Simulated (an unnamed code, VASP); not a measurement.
# Cross-check of GeS between VASP and the unnamed code, part 2 of 2

Wanted: the spread between two codes on one cell, functional and k mesh. Of the first pair: The structure shown is the start of the unnamed-code relaxation below; VASP solves that cell, so the two are compared at the walk's first step.

VASP 6.6.1 and the unnamed code.

So far: The starting structure; the unnamed code: relaxation, PBE with D3(BJ); VASP: single point, PBE with D3(BJ), start cell, pair 1.

## Step 3: VASP: single point, PBE with D3(BJ), start cell, pair 1 (continued)

Level of this step: PBE with D3(BJ); plane waves and PAW (S, Ge_d) (VASP).

Numbers of over 12 decimals in the logs are rounded to 6 here.

From OUTCAR (step 3):

```text
ion  position               nearest neighbor table
   1  0.849  0.250  0.495-   8 2.48   8 2.48   7 2.49
   2  0.651  0.750  0.995-   7 2.48   7 2.48   8 2.49
   3  0.349  0.250  0.005-   6 2.48   6 2.48   5 2.49
   4  0.151  0.750  0.505-   5 2.48   5 2.48   6 2.49
   5  0.124  0.250  0.135-   4 2.48   4 2.48   3 2.49
   6  0.376  0.750  0.635-   3 2.48   3 2.48   4 2.49
   7  0.624  0.250  0.365-   2 2.48   2 2.48   1 2.49
   8  0.876  0.750  0.865-   1 2.48   1 2.48   2 2.49

  LATTYP: Found a simple orthorhombic cell.
 ALAT       =     3.7184570000
 B/A-ratio  =     1.1713382728
 C/A-ratio  =     2.8946780883

 Subroutine GETGRP returns: Found  8 space group operations
 (whereof  2 operations were pure point group operations)

The static configuration has the point symmetry S_2 .
 The point group associated with its full space group is D_2h.

 Found    196 irreducible k-points:

   k-points           NKPTS =    196   k-points in BZ     NKDIM =    196   number of bands    NBANDS=     49

   dimension x,y,z NGX =    72 NGY =   28 NGZ =   30
   dimension x,y,z NGXF=   144 NGYF=   56 NGZF=   60

   ENCUT  =  410.0 eV  30.13 Ry    5.49 a.u.  17.77  6.14  7.19*2*pi/ulx,y,z

   NELECT =      80.0000    total number of electrons

 k-points in reciprocal lattice and weights: Automatic mesh
   0.00000000  0.00000000  0.00000000       0.001
   0.16666667  0.00000000  0.00000000       0.002
   0.33333333  0.00000000  0.00000000       0.002
   0.50000000  0.00000000  0.00000000       0.001
   0.00000000  0.08333333  0.00000000       0.002
   0.16666667  0.08333333  0.00000000       0.005
   0.33333333  0.08333333  0.00000000       0.005
   0.50000000  0.08333333  0.00000000       0.002
   0.00000000  0.16666667  0.00000000       0.002
[...]
0.33333333  0.50000000  0.50000000       0.002
   0.50000000  0.50000000  0.50000000       0.001

 average (electrostatic) potential at core
       1 -87.0331       2 -87.0331       3 -87.0331       4 -87.0331       5 -74.7039
       6 -74.7039       7 -74.7039       8 -74.7039

 E-fermi :   4.8999

 k-point     1 :       0.0000    0.0000    0.0000
  band No.  band energies     occupation
    ...
     36       2.4240      2.00000
     37       2.7298      2.00000
     38       3.4590      2.00000
     39       3.6418      2.00000
     40       4.2418      2.00000
     41       5.5131      0.00000
     42       7.0467      0.00000
     43       7.1219      0.00000
     44       7.2920      0.00000
     45       7.5410      0.00000
    ...

 k-point     2 :       0.1667    0.0000    0.0000
  band No.  band energies     occupation
    ...
     36       2.3943      2.00000
     37       2.7038      2.00000
     38       3.2179      2.00000
     39       3.6966      2.00000
     40       4.2150      2.00000
     41       5.8003      0.00000
     42       6.9761      0.00000
     43       7.0581      0.00000
     44       7.2855      0.00000
     45       7.6392      0.00000
    ...

 k-point     3 :       0.3333    0.0000    0.0000
  band No.  band energies     occupation
    ...
     36       2.4029      2.00000
     37       2.6304      2.00000
     38       2.7808      2.00000
     39       3.8295      2.00000
     40       4.1303      2.00000
     41       6.3620      0.00000
     42       6.8909      0.00000
     43       6.9580      0.00000
     44       7.1651      0.00000
     45       7.8568      0.00000
    ...

 Edisp (eV)   -2.60220

  Total      -2.39681    -2.26916    -1.66555     0.00000     0.00000     0.00000
  in kB     -22.02792   -20.85477   -15.30725     0.00000     0.00000     0.00000
  external pressure =      -19.40 kB  Pullay stress =        0.00 kB

  energy-cutoff  :      410.00
  volume of cell :      174.33
      direct lattice vectors                 reciprocal lattice vectors
    10.763736000  0.000000000  0.000000000     0.092904545  0.000000000  0.000000000
     0.000000000  3.718457000  0.000000000     0.000000000  0.268928752  0.000000000
     0.000000000  0.000000000  4.355571000     0.000000000  0.000000000  0.229591023

 POSITION                                       TOTAL-FORCE (eV/Angst)
 -----------------------------------------------------------------------------------
      9.14249      0.92961      2.15509        -0.083828      0.000000      0.028438
      7.00311      2.78884      4.33288         0.083828      0.000000      0.028438
      3.76062      0.92961      0.02269        -0.083828     -0.000000     -0.028438
      1.62125      2.78884      2.20048         0.083828     -0.000000     -0.028438
      1.33946      0.92961      0.58845         0.106182     -0.000000      0.031045
      4.04241      2.78884      2.76624        -0.106182     -0.000000      0.031045
      6.72133      0.92961      1.58933         0.106182     -0.000000     -0.031045
      9.42428      2.78884      3.76712        -0.106182      0.000000     -0.031045
 -----------------------------------------------------------------------------------
    total drift:                               -0.001363      0.001056      0.000261

  FREE ENERGIE OF THE ION-ELECTRON SYSTEM (eV)
  ---------------------------------------------------
  free  energy   TOTEN  =       -39.2335425859 eV

  energy  without entropy=      -39.2335425859  energy(sigma->0) =      -39.23354259

 total charge
# of ion       s       p       d       tot
------------------------------------------
    1        1.354   2.328   0.000   3.683
    2        1.354   2.328   0.000   3.683
    3        1.354   2.328   0.000   3.683
    4        1.354   2.328   0.000   3.683
    5        1.315   0.772  10.030  12.117
    6        1.315   0.772  10.030  12.117
    7        1.315   0.772  10.030  12.117
    8        1.315   0.772  10.030  12.117
--------------------------------------------------
tot         10.676  12.403  40.121  63.200

[... 3 further parts left out ...]
```

The run ends at a pressure of -1.94 GPa, with forces up to 0.11 eV/Å.

## Step 4: Comparison

Known differences besides the potentials themselves: the cutoff is 420 eV in the unnamed code and 410 eV in VASP. Total energies have different zeros and are not compared.

Forces (eV/Å; atoms numbered as in POSCAR):

```
atom        unnamed x, y, z           VASP x, y, z
  S1   -0.083, 0.000, 0.031   -0.084, 0.000, 0.028
  S2    0.083, 0.000, 0.031    0.084, 0.000, 0.028
  S3  -0.083, 0.000, -0.031  -0.084, 0.000, -0.028
  S4   0.083, 0.000, -0.031   0.084, 0.000, -0.028
 Ge5    0.103, 0.000, 0.035    0.106, 0.000, 0.031
 Ge6   -0.103, 0.000, 0.035   -0.106, 0.000, 0.031
 Ge7   0.103, 0.000, -0.035   0.106, 0.000, -0.031
 Ge8  -0.103, 0.000, -0.035  -0.106, 0.000, -0.031
```

The forces differ by 2.3 meV/Å r.m.s., which is 4.0 % of the r.m.s. force of 0.058 eV/Å (both taken over all components).

## Step 5: unnamed code: relaxation, PBE with D3(BJ)

This run makes the geometry at which the two programs are then compared. The cell compared in this pair holds 171.86 Å³, against 174.33 Å³ for the pair before.

The structure compared here is the end of the unnamed-code relaxation.

This is the run of step 2 again, met here at its other cell.

## Step 6: VASP: single point, PBE with D3(BJ), cell relaxed in part, pair 2

The same cell, functional, mesh and smearing now go to VASP, with its own data sets.

File INCAR:

```
SYSTEM = GeS
PREC = Accurate
ENCUT = 500
EDIFF = 1E-06
NELM = 120
ISMEAR = 0
SIGMA = 0.02
LREAL = .FALSE.
ALGO = Normal
GGA = PE
IVDW = 12
NBANDS = 49
LORBIT = 11
LWAVE = .FALSE.
LCHARG = .FALSE.
ISIF = 2
LASPH = .TRUE.
GGA_COMPAT = .FALSE.
EFERMI = MIDGAP
KPAR = 2
```

File POSCAR:

```
GeS
1.0
   10.7637361770      0.0000000000      0.0000000000
    0.0000000000      3.7184567411      0.0000000000
    0.0000000000      0.0000000000      4.2939638283
S Ge
4 4
Direct
    0.8488513695      0.2500000000      0.4952143418
    0.6511486305      0.7500000000      0.9952143418
    0.3488513695      0.2500000000      0.0047856582
    0.1511486305      0.7500000000      0.5047856582
    0.1258277261      0.2500000000      0.1303109289
    0.3741722739      0.7500000000      0.6303109289
    0.6258277261      0.2500000000      0.3696890711
    0.8741722739      0.7500000000      0.8696890711
```

File KPOINTS:

```
Automatic mesh
0
Gamma
6 12 12
0 0 0
```

PAW data sets: S and Ge_d (PBE family, release 64).

Run with:

```bash
$ mpirun -np 2 vasp_std
```

Log:

```text
[... set-up lines as in an earlier step ...]
 entering main loop
       N       E                     dE             d eps       ncg     rms          rms(c)
DAV:   1     0.925926463070E+03    0.92593E+03   -0.35693E+04 24298   0.351E+03
DAV:   2     0.149878701940E+03   -0.77605E+03   -0.74296E+03 19216   0.972E+02
DAV:   3    -0.221004985747E+02   -0.17198E+03   -0.16394E+03 22205   0.231E+02
DAV:   4    -0.369292048886E+02   -0.14829E+02   -0.14591E+02 23292   0.740E+01
[...]
DAV:  12    -0.366339381069E+02    0.59236E-05   -0.42242E-05 22740   0.289E-02    0.113E-02
DAV:  13    -0.366339399262E+02   -0.18192E-05   -0.10583E-05 20874   0.212E-02    0.562E-03
DAV:  14    -0.366339398520E+02    0.74207E-07   -0.11193E-06 14290   0.791E-03
   1 F= -.39248737E+02 E0= -.39248737E+02  d E =0.000000E+00
```

OUTCAR, selected parts (step 6):

```text
 Edisp (eV)   -2.61480

  Total      -0.90702    -0.78418    -0.08267     0.00000    -0.00000     0.00000
  in kB      -8.45558    -7.31041    -0.77071     0.00000    -0.00000     0.00000
  external pressure =       -5.51 kB  Pullay stress =        0.00 kB

 POSITION                                       TOTAL-FORCE (eV/Angst)
 -----------------------------------------------------------------------------------
      9.13681      0.92961      2.12643        -0.001294      0.000000     -0.002180
      7.00879      2.78884      4.27341         0.001294      0.000000     -0.002180
      3.75494      0.92961      0.02055        -0.001294      0.000000      0.002180
      1.62692      2.78884      2.16753         0.001294     -0.000000      0.002180
      1.35438      0.92961      0.55955         0.005171      0.000000     -0.001788
      4.02749      2.78884      2.70653        -0.005171     -0.000000     -0.001788
      6.73624      0.92961      1.58743         0.005171      0.000000      0.001788
      9.40936      2.78884      3.73441        -0.005171      0.000000      0.001788
 -----------------------------------------------------------------------------------
    total drift:                                0.000000      0.000000      0.000000

  FREE ENERGIE OF THE ION-ELECTRON SYSTEM (eV)
  ---------------------------------------------------
  free  energy   TOTEN  =       -39.2487374940 eV

  energy  without entropy=      -39.2487374940  energy(sigma->0) =      -39.24873749

[... 1 part as in an earlier step ...]

[... 2 further parts left out ...]
[key lines of the parts left out:]
E-fermi :   5.0242
```

The run ends at a pressure of -0.55 GPa, with forces up to 0.0055 eV/Å.

## Step 7: Differences

What differs besides the data sets and the points named for the pairs above, as far as they apply: the cutoff is 420 eV in the unnamed code and 500 eV in VASP; the unnamed code's pressure holds a Pulay correction, VASP's none. Total energies have different zeros and are not compared.

Both answers:

```
              quantity  unnamed  VASP  difference
        pressure (GPa)   -0.44  -0.55       +0.11
gap on the k mesh (eV)   1.156  1.149      +0.007
```

The largest component of a force difference here is 5 meV/Å. A gap on the mesh is an upper bound, since the band edges may lie between its points.

## Step 8: What came out

```json
{"r.m.s. force difference (single point, PBE with D3(BJ), start cell, pair 1)": "2.3 meV/Å", "difference in gap on the k mesh (single point, PBE with D3(BJ), cell relaxed in part, pair 2)": "0.0070 eV"}
```

What this shows: The r.m.s. force difference is 2.3 meV/Å (single point, PBE with D3(BJ), start cell, pair 1), within the 12 meV/Å picked in this series as the mark of a large difference. Such differences can come from data sets, numerical settings and the points named under the comparisons, not from the functional's error against experiment.

[Lines on the potential files, build, host, timing and source positions are cut from VASP's logs without a mark.]

[Logs are printed without paths, hosts, clocks, repeated set-up lines and the standing remarks that a program may print on its own settings, such as how far it seeks lower states.]

[Hosts, paths, dates, database ids (printed as entryN), source tags and the programs' standing remarks are cut or masked in the printed files.]

[VASP runs that did not converge can be left out without a line of their own.]
